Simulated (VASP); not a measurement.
## GW on HfS2

How does the gap of HfS2 change from the starting functional to GW? The cell is of the CdI2 type, one of the forms listed for this formula. The start joins lattice constants measured in a paper with the fractional positions of a database entry.

Method: PBE; plane waves and PAW (Hf_sv_GW, S_GW), in the first sound run; inputs show where later runs differ, in VASP 6.6.1.

## Step 1: The starting structure

The structure is trigonal, space group P-3m1 (No. 164). The conventional cell has a = 3.635 Å, b = 3.635 Å, c = 5.850 Å, α = 90.00°, β = 90.00°, γ = 120.00°. Nearest to Hf lie 6 S at 2.55 Å. S has 3 Hf at 2.55 Å nearest. Farther neighbours and most contacts between anions are not listed.

## Step 2: Ground state, k-mesh 3×3×2

The orbitals come from a self-consistent PBE run with a tight EDIFF and a narrow smearing. KPOINTS_OPT adds the bands along a path, which shows whether the mesh holds the band edges.

File INCAR:

```
SYSTEM = HfS2
PREC = Accurate
ENCUT = 330
EDIFF = 1E-08
NELM = 100
ISMEAR = 0
SIGMA = 0.01
LREAL = .FALSE.
ALGO = Normal
GGA = PE
NBANDS = 18
LASPH = .TRUE.
LORBIT = 11
LWAVE = .TRUE.
LCHARG = .FALSE.
KPAR = 2
```

File POSCAR:

```
HfS2
1.0
    3.6350000000      0.0000000000      0.0000000000
   -1.8175000000      3.1480020000      0.0000000000
    0.0000000000      0.0000000000      5.8500000000
Hf S
1 2
Direct
    0.0000000000      0.0000000000      0.0000000000
    0.6666666700      0.3333333300      0.7531927088
    0.3333333300      0.6666666700      0.2468072912
```

File KPOINTS:

```
Automatic mesh
0
Gamma
3 3 2
0 0 0
```

File KPOINTS_OPT:

```
Line mode
12
Line-mode
Reciprocal
  0.00000000   0.00000000   0.00000000 GAMMA
  0.50000000   0.00000000   0.00000000 M

  0.50000000   0.00000000   0.00000000 M
  0.33333333   0.33333333   0.00000000 K

  0.33333333   0.33333333   0.00000000 K
  0.00000000   0.00000000   0.00000000 GAMMA

  0.00000000   0.00000000   0.00000000 GAMMA
  0.00000000   0.00000000   0.50000000 A

  0.00000000   0.00000000   0.50000000 A
  0.50000000   0.00000000   0.50000000 L

  0.50000000   0.00000000   0.50000000 L
  0.33333333   0.33333333   0.50000000 H

  0.33333333   0.33333333   0.50000000 H
  0.00000000   0.00000000   0.50000000 A

  0.50000000   0.00000000   0.50000000 L
  0.50000000   0.00000000   0.00000000 M

  0.33333333   0.33333333   0.00000000 K
  0.33333333   0.33333333   0.50000000 H
```

PAW data sets: Hf_sv_GW and S_GW (PBE family, release 64).

On the command line:

```bash
$ mpirun -np 8 vasp_std
```

Log:

```text
[banner, memory and clock lines left out]
running    8 mpi-ranks, on    1 nodes
 distrk:  each k-point on    4 cores,    2 groups
 distr:  one band on    1 cores,    4 groups

 POSCAR found type information on POSCAR HfS
 POSCAR found :  2 types and       3 ions
|                                                                             |
|           W    W    AA    RRRRR   N    N  II  N    N   GGGG   !!!           |
|           W    W   A  A   R    R  NN   N  II  NN   N  G    G  !!!           |
|           W    W  A    A  R    R  N N  N  II  N N  N  G       !!!           |
|           W WW W  AAAAAA  RRRRR   N  N N  II  N  N N  G  GGG   !            |
|           WW  WW  A    A  R   R   N   NN  II  N   NN  G    G                |
|           W    W  A    A  R    R  N    N  II  N    N   GGGG   !!!           |
|                                                                             |
|     For optimal performance we recommend to set                             |
|       NCORE = 2 up to number-of-cores-per-socket                            |
|     NCORE specifies how many cores store one orbital (NPAR=cpu/NCORE).      |
|     This setting can greatly improve the performance of VASP for DFT.       |
|     The default, NCORE=1 might be grossly inefficient on modern             |
|     multi-core architectures or massively parallel machines. Do your        |
|     Unfortunately you need to use the default for GW and RPA                |
|     calculations (for HF NCORE is supported but not extensively tested      |
|     yet).                                                                   |
|                                                                             |

 LDA part: xc-table for (Slater+PW92), standard interpolation
|                                                                             |
|           W    W    AA    RRRRR   N    N  II  N    N   GGGG   !!!           |
|           W    W   A  A   R    R  NN   N  II  NN   N  G    G  !!!           |
|           W    W  A    A  R    R  N N  N  II  N N  N  G       !!!           |
|           W WW W  AAAAAA  RRRRR   N  N N  II  N  N N  G  GGG   !            |
|           WW  WW  A    A  R   R   N   NN  II  N   NN  G    G                |
|           W    W  A    A  R    R  N    N  II  N    N   GGGG   !!!           |
|                                                                             |
|     The number of bands has been changed from the values supplied in        |
|     The orbitals not found in the WAVECAR file will be initialized with     |
|     random numbers, which is usually adequate. For correlated               |
|     calculations, however, you should redo the groundstate calculation.     |
|     I found NBANDS = 18. Now, NBANDS = 20.                                  |
|                                                                             |

 POSCAR, INCAR and KPOINTS ok, starting setup
 FFT: planning ... GRIDC
 FFT: planning ... GRID_SOFT
 FFT: planning ... GRID
 WAVECAR not read
 entering main loop
       N       E                     dE             d eps       ncg     rms          rms(c)
DAV:   1     0.125078668931E+03    0.12508E+03   -0.90463E+03   240   0.761E+02
DAV:   2    -0.200700954910E+02   -0.14515E+03   -0.14150E+03   316   0.218E+02
DAV:   3    -0.281533196136E+02   -0.80832E+01   -0.80530E+01   284   0.550E+01
DAV:   4    -0.283930592034E+02   -0.23974E+00   -0.23969E+00   384   0.781E+00
DAV:   5    -0.283945646573E+02   -0.15055E-02   -0.15054E-02   292   0.621E-01    0.841E+01
DAV:   6    -0.256482901291E+02    0.27463E+01   -0.52792E+00   252   0.113E+01    0.618E+01
DAV:   7    -0.257260604848E+02   -0.77770E-01   -0.36387E+00   296   0.100E+01    0.772E+00
DAV:   8    -0.254828316408E+02    0.24323E+00   -0.10307E+00   264   0.478E+00    0.266E+00
DAV:   9    -0.254611360038E+02    0.21696E-01   -0.16236E-01   276   0.191E+00    0.698E+00
DAV:  10    -0.254583933548E+02    0.27426E-02   -0.30294E-02   288   0.860E-01    0.207E+00
DAV:  11    -0.254584710926E+02   -0.77738E-04   -0.14920E-03   300   0.211E-01    0.152E+00
DAV:  12    -0.254584373287E+02    0.33764E-04   -0.23892E-04   292   0.956E-02    0.527E-01
DAV:  13    -0.254584425699E+02   -0.52412E-05   -0.27497E-05   300   0.286E-02    0.175E-01
DAV:  14    -0.254584438457E+02   -0.12758E-05   -0.35164E-06   276   0.106E-02    0.347E-02
DAV:  15    -0.254584437488E+02    0.96858E-07   -0.68169E-07   316   0.429E-03    0.253E-02
DAV:  16    -0.254584437504E+02   -0.15634E-08   -0.11192E-07   288   0.182E-03    0.373E-04
DAV:  17    -0.254584437708E+02   -0.20366E-07   -0.10560E-08   248   0.603E-04    0.162E-03
DAV:  18    -0.254584437814E+02   -0.10576E-07   -0.48726E-09   172   0.368E-04    0.573E-05
DAV:  19    -0.254584437794E+02    0.19522E-08   -0.65980E-10   152   0.157E-04
   1 F= -.25458444E+02 E0= -.25458444E+02  d E =-.829705E-81
 Start KPOINTS_OPT (optional k-point list driver)
k-point batch [1-6\108]
       N       E                     dE             ncg
DAV:   1    -0.759584377524E+03   -0.12984E+04      248
DAV:   2    -0.157617001511E+04   -0.81659E+03      336
DAV:   3    -0.161622345503E+04   -0.40053E+02      276
DAV:   4    -0.161764303931E+04   -0.14196E+01      352
DAV:   5    -0.161765422637E+04   -0.11187E-01      312
DAV:   6    -0.161765451910E+04   -0.29273E-03      364
DAV:   7    -0.161765452005E+04   -0.94617E-06      316
DAV:   8    -0.161765452006E+04   -0.17779E-07      348
DAV:   9    -0.161765452006E+04   -0.72578E-09      260
[...]
k-point batch [103-108\108]
       N       E                     dE             ncg
DAV:   1    -0.883185094074E+03   -0.51355E+04      248
DAV:   2    -0.162978864941E+04   -0.74660E+03      304
DAV:   3    -0.166637527102E+04   -0.36587E+02      328
DAV:   4    -0.166738502863E+04   -0.10098E+01      356
DAV:   5    -0.166739231219E+04   -0.72836E-02      324
DAV:   6    -0.166739243275E+04   -0.12057E-03      360
DAV:   7    -0.166739243313E+04   -0.37285E-06      324
DAV:   8    -0.166739243313E+04   -0.50761E-08      308
 writing wavefunctions
```

Wall time 13 s (8 MPI ranks of Intel Xeon Platinum 8259CL at 2.50GHz (Skylake/Cascade Lake), shared host); peak memory 1 GiB.

The logs omit lines about the potential files and the build; timing stands in the text.

From OUTCAR (step 2):

```text
ion  position               nearest neighbor table
   1  0.000  0.000  0.000-   3 2.55   2 2.55   3 2.55   2 2.55   2 2.55   3 2.55
   2  0.667  0.333  0.753-   1 2.55   1 2.55   1 2.55
   3  0.333  0.667  0.247-   1 2.55   1 2.55   1 2.55

  LATTYP: Found a hexagonal cell.
 ALAT       =     3.6350000000
 C/A-ratio  =     1.6093535076

 Subroutine GETGRP returns: Found 12 space group operations
 (whereof 12 operations were pure point group operations)

The static configuration has the point symmetry D_3d.

 Found      6 irreducible k-points:

   k-points           NKPTS =      6   k-points in BZ     NKDIM =      6   number of bands    NBANDS=     20

   dimension x,y,z NGX =    24 NGY =   24 NGZ =   36
   dimension x,y,z NGXF=    48 NGYF=   48 NGZF=   72

   ENCUT  =  330.0 eV  24.25 Ry    4.92 a.u.   5.38  5.38  8.67*2*pi/ulx,y,z

   NELECT =      24.0000    total number of electrons

 k-points in reciprocal lattice and weights: Automatic mesh
   0.00000000  0.00000000  0.00000000       0.056
   0.33333333  0.00000000  0.00000000       0.333
   0.33333333  0.33333333  0.00000000       0.111
   0.00000000  0.00000000  0.50000000       0.056
   0.33333333  0.00000000  0.50000000       0.333
   0.33333333  0.33333333  0.50000000       0.111

 average (electrostatic) potential at core
       1 -87.4385       2 -89.0895       3 -89.0895

 E-fermi :   4.8646

 k-point     1 :       0.0000    0.0000    0.0000
  band No.  band energies     occupation
    ...
      8       1.8560      2.00000
      9       1.8560      2.00000
     10       4.5886      2.00000
     11       4.5886      2.00000
     12       4.7309      2.00000
     13       6.5593      0.00000
     14       6.5593      0.00000
     15       7.1740      0.00000
     16       9.9810      0.00000
     17       9.9810      0.00000
    ...

 k-point     2 :       0.3333    0.0000    0.0000
  band No.  band energies     occupation
    ...
      8       1.4697      2.00000
      9       1.6097      2.00000
     10       2.1953      2.00000
     11       3.3982      2.00000
     12       3.5878      2.00000
     13       5.9975      0.00000
     14       8.1712      0.00000
     15       8.4361      0.00000
     16      10.5719      0.00000
     17      10.5832      0.00000
    ...

 k-point     3 :       0.3333    0.3333    0.0000
  band No.  band energies     occupation
    ...
      8       1.1291      2.00000
      9       1.1291      2.00000
     10       2.4950      2.00000
     11       2.4950      2.00000
     12       3.0249      2.00000
     13       7.1463      0.00000
     14       8.2897      0.00000
     15       8.2897      0.00000
     16      10.2265      0.00000
     17      10.2265      0.00000
    ...

  Total        0.9408731      0.9408729      0.3652048     -0.0000000     -0.0000000     -0.0000000
  in kB       22.5188572     22.5188523      8.7408129     -0.0000000     -0.0000000     -0.0000000
  external PRESSURE =      17.9261741 kB  Pullay stress =       0.0000000 kB

  energy-cutoff  :      330.00
  volume of cell :       66.94
      direct lattice vectors                 reciprocal lattice vectors
     3.635000000  0.000000000  0.000000000     0.275103164  0.158830903  0.000000000
    -1.817500000  3.148002000  0.000000000     0.000000000  0.317661806  0.000000000
     0.000000000  0.000000000  5.850000000     0.000000000  0.000000000  0.170940171

 POSITION                                       TOTAL-FORCE (eV/Angst)
 -----------------------------------------------------------------------------------
      0.00000      0.00000      0.00000         0.000000      0.000000      0.000000
      1.81750      1.04933      4.40618         0.000000     -0.000000      0.116969
     -0.00000      2.09867      1.44382        -0.000000      0.000000     -0.116969
 -----------------------------------------------------------------------------------
    total drift:                                0.000000      0.000000     -0.000000

  FREE ENERGIE OF THE ION-ELECTRON SYSTEM (eV)
  ---------------------------------------------------
  free  energy   TOTEN  =       -25.4584437794 eV

  energy  without entropy=      -25.4584437794  energy(sigma->0) =      -25.45844378

 total charge
# of ion       s       p       d       f       tot
--------------------------------------------------
    1        3.959   6.000   1.199   0.053  11.211
    2        1.325   2.408   0.029   0.000   3.762
    3        1.325   2.408   0.029   0.000   3.762
--------------------------------------------------
tot          6.609  10.816   1.258   0.053  18.736

[... 3 further parts left out ...]
```

This step gave:

```yaml
free_energy_toten: -25.46 eV
fermi_energy: 4.865 eV
pressure: 1.793 GPa
least_gap_on_mesh_and_path: 0.9345 eV
least_direct_gap_on_mesh_and_path: 1.828 eV
```

The highest empty bands on the path are converged less tightly, to about 0.1 eV. The electronic bands at the labelled points (eV, zero at the valence-band top; v1 is the highest filled band, c1 the lowest empty one):

```
          point     v4     v3     v2     v1    c1    c2    c3    c4
              Γ  -2.88  -0.15  -0.15  -0.01  1.82  1.82  2.44  5.24
0.45 of the way  -2.63  -2.52  -1.04  -0.40  1.54  2.93  3.18  5.20
              M  -2.60  -2.56  -2.06  -1.42  1.08  3.86  3.89  6.12
0.55 of the way  -2.72  -2.38  -2.35  -1.75  2.07  3.54  3.66  5.45
              K  -3.61  -2.24  -2.24  -1.71  2.41  3.55  3.55  5.49
0.55 of the way  -2.97  -2.45  -1.59  -0.52  2.02  2.55  3.62  4.82
              Γ  -2.88  -0.15  -0.15  -0.01  1.82  1.82  2.44  5.24
0.45 of the way  -2.86  -0.78  -0.21  -0.21  1.80  1.80  2.61  5.43
              A  -2.84  -1.91  -0.29  -0.29  1.78  1.78  2.70  5.70
0.45 of the way  -2.64  -2.16  -1.06  -0.93  1.48  2.98  3.60  4.77
              L  -2.73  -2.44  -1.14  -0.94  0.93  3.85  3.93  5.61
0.55 of the way  -2.72  -2.56  -1.94  -1.34  1.82  3.56  3.64  5.36
              H  -3.80  -2.30  -1.88  -1.88  2.60  3.19  3.19  6.11
0.45 of the way  -2.59  -2.10  -1.99  -0.94  2.29  2.35  3.91  5.03
              A  -2.84  -1.91  -0.29  -0.29  1.78  1.78  2.70  5.70
      jump to L  -2.73  -2.44  -1.14  -0.94  0.93  3.85  3.93  5.61
0.55 of the way  -2.64  -2.48  -1.53  -1.30  1.04  3.86  3.90  5.73
              M  -2.60  -2.56  -2.06  -1.42  1.08  3.86  3.89  6.12
      jump to K  -3.61  -2.24  -2.24  -1.71  2.41  3.55  3.55  5.49
0.45 of the way  -3.70  -2.08  -2.08  -1.95  2.50  3.39  3.39  5.74
              H  -3.80  -2.30  -1.88  -1.88  2.60  3.19  3.19  6.11
```

Of the projections kept (Hf, S), the largest for each band there; the rest of the weight can lie on other orbitals:

```
point      v4      v3      v2      v1       c1       c2       c3       c4
    Γ  S 0.58  S 0.96  S 0.96  S 0.96  Hf 0.92  Hf 0.92  Hf 0.89  Hf 0.55
    M  S 0.66  S 0.62  S 0.95  S 0.94  Hf 0.79  Hf 0.99  Hf 0.97  Hf 0.90
    K  S 0.71  S 0.79  S 0.79  S 0.94  Hf 0.94  Hf 0.74  Hf 0.74  Hf 0.77
    Γ  S 0.58  S 0.96  S 0.96  S 0.96  Hf 0.92  Hf 0.92  Hf 0.89  Hf 0.55
    A  S 0.57  S 0.96  S 0.96  S 0.96  Hf 0.92  Hf 0.92  Hf 0.86  Hf 0.55
    L  S 0.63  S 0.63  S 0.94  S 0.95  Hf 0.82  Hf 0.98  Hf 0.97   S 0.82
```

The cell has a gap of 0.934 eV on mesh and path. Spin-orbit coupling is left out, which can shift or reorder these edges. Forces of up to 0.12 eV/Å remain in these settings.

## Step 3: Empty bands, k-mesh 3×3×2

The next step needs empty bands that the ground-state run didn't converge, so the Hamiltonian is diagonalised exactly for NBANDS bands, in a single step. LOPTICS writes the k-derivatives of the orbitals (WAVEDER), which give the long-wavelength limit of the screening.

File INCAR:

```
SYSTEM = HfS2
PREC = Accurate
ENCUT = 330
ISMEAR = 0
SIGMA = 0.01
LREAL = .FALSE.
GGA = PE
NBANDS = 160
LASPH = .TRUE.
ALGO = Exact
NELM = 1
LWAVE = .TRUE.
LCHARG = .FALSE.
LOPTICS = .TRUE.
NEDOS = 1000
CSHIFT = 0.1
```

POSCAR is that of step 2.

KPOINTS is that of step 2.

On the command line:

```bash
$ mpirun -np 8 vasp_std
```

Log:

```text
[banner, memory and clock lines left out]
running    8 mpi-ranks, on    1 nodes
 distrk:  each k-point on    8 cores,    1 groups
 distr:  one band on    1 cores,    8 groups

 POSCAR found type information on POSCAR HfS
 POSCAR found :  2 types and       3 ions
 [... a notice as in an earlier step ...]

 LDA part: xc-table for (Slater+PW92), standard interpolation
 found WAVECAR, reading the header
  number of bands has changed, file:    20 present:   160
  trying to continue reading WAVECAR, but it might fail
 POSCAR, INCAR and KPOINTS ok, starting setup
 FFT: planning ... GRIDC
 FFT: planning ... GRID_SOFT
 FFT: planning ... GRID
 reading WAVECAR
 random initialization beyond band           20
 the WAVECAR file was read successfully
 initial charge from wavefunction
 entering main loop
       N       E                     dE             d eps       ncg     rms          rms(c)
DIA:   1    -0.254584437773E+02   -0.25458E+02    0.00000E+00     0   0.000E+00
   1 F= -.25458444E+02 E0= -.25458444E+02  d E =-.627274E-85
 writing wavefunctions
 optical routines
 imaginary and real dielectric function
 recalculating local potential from charge density
 direction            1
 direction            2
 direction            3
```

It took 5.2 s on 8 MPI ranks; peak memory 1.1 GiB.

OUTCAR, selected parts (step 3):

```text
The static configuration has the point symmetry D_3d.

 Found      6 irreducible k-points:

   k-points           NKPTS =      6   k-points in BZ     NKDIM =      6   number of bands    NBANDS=    160

   NELECT =      24.0000    total number of electrons

 E-fermi :   4.8681

 k-point     4 :       0.0000    0.0000    0.5000
  band No.  band energies     occupation
    ...
      8       1.8996      2.00000
      9       1.8996      2.00000
     10       2.8256      2.00000
     11       4.4431      2.00000
     12       4.4431      2.00000
     13       6.5135      0.00000
     14       6.5135      0.00000
     15       7.4378      0.00000
     16      10.4408      0.00000
     17      10.4408      0.00000
    ...

  Total        0.9409095      0.9409093      0.3651149      0.0000000      0.0000000     -0.0000000
  in kB       22.5197281     22.5197232      8.7386610      0.0000000      0.0000000     -0.0000000
  external PRESSURE =      17.9260374 kB  Pullay stress =       0.0000000 kB

 POSITION                                       TOTAL-FORCE (eV/Angst)
 -----------------------------------------------------------------------------------
      0.00000      0.00000      0.00000        -0.000000      0.000000      0.000000
      1.81750      1.04933      4.40618         0.000000      0.000000      0.116958
     -0.00000      2.09867      1.44382         0.000000      0.000000     -0.116958
 -----------------------------------------------------------------------------------
    total drift:                                0.000000      0.000000     -0.000000

  FREE ENERGIE OF THE ION-ELECTRON SYSTEM (eV)
  ---------------------------------------------------
  free  energy   TOTEN  =       -25.4584437773 eV

  energy  without entropy=      -25.4584437773  energy(sigma->0) =      -25.45844378

 plasma frequency squared (from intraband transitions) (eV^2)
  --------------------------------------------------------------------------------------
       0.000       0.000       0.000
       0.000       0.000       0.000
       0.000       0.000       0.000

[... 12 parts as in an earlier step ...]

[... 1 further part left out ...]
```

The gap is read on the k-mesh alone, so it is an upper bound where the band edges lie off the mesh.

A gap read on the k-mesh alone can miss the band edges.

This step gave:

```yaml
gap_on_the_k_mesh: 1.161 eV
least_direct_gap_on_the_k_mesh: 1.828 eV
```

WAVECAR now holds 160 bands for 24 electrons. Its independent-particle dielectric tensor has xx, yy, zz = 19.9, 19.9, 7.8 on this mesh, which isn't tested for convergence in mesh or bands and lacks local fields.

(Part 1 of 3 ends here.)

[Lines on the potential files, build, host, timing and source positions are cut from VASP's logs without a mark.]

[Logs are printed without paths, hosts, clocks, repeated set-up lines and the standing remarks that a program may print on its own settings, such as how far it seeks lower states.]

[Hosts, paths, dates, database ids (printed as entryN), source tags and the programs' standing remarks are cut or masked in the printed files.]

[Pressures printed for these runs are not shown converged in the cutoff: they can be off by several GPa and have the wrong sign.]

[In band tables of VASP the shares of atoms and orbitals are scaled to a sum of 1 inside the atoms' spheres.]
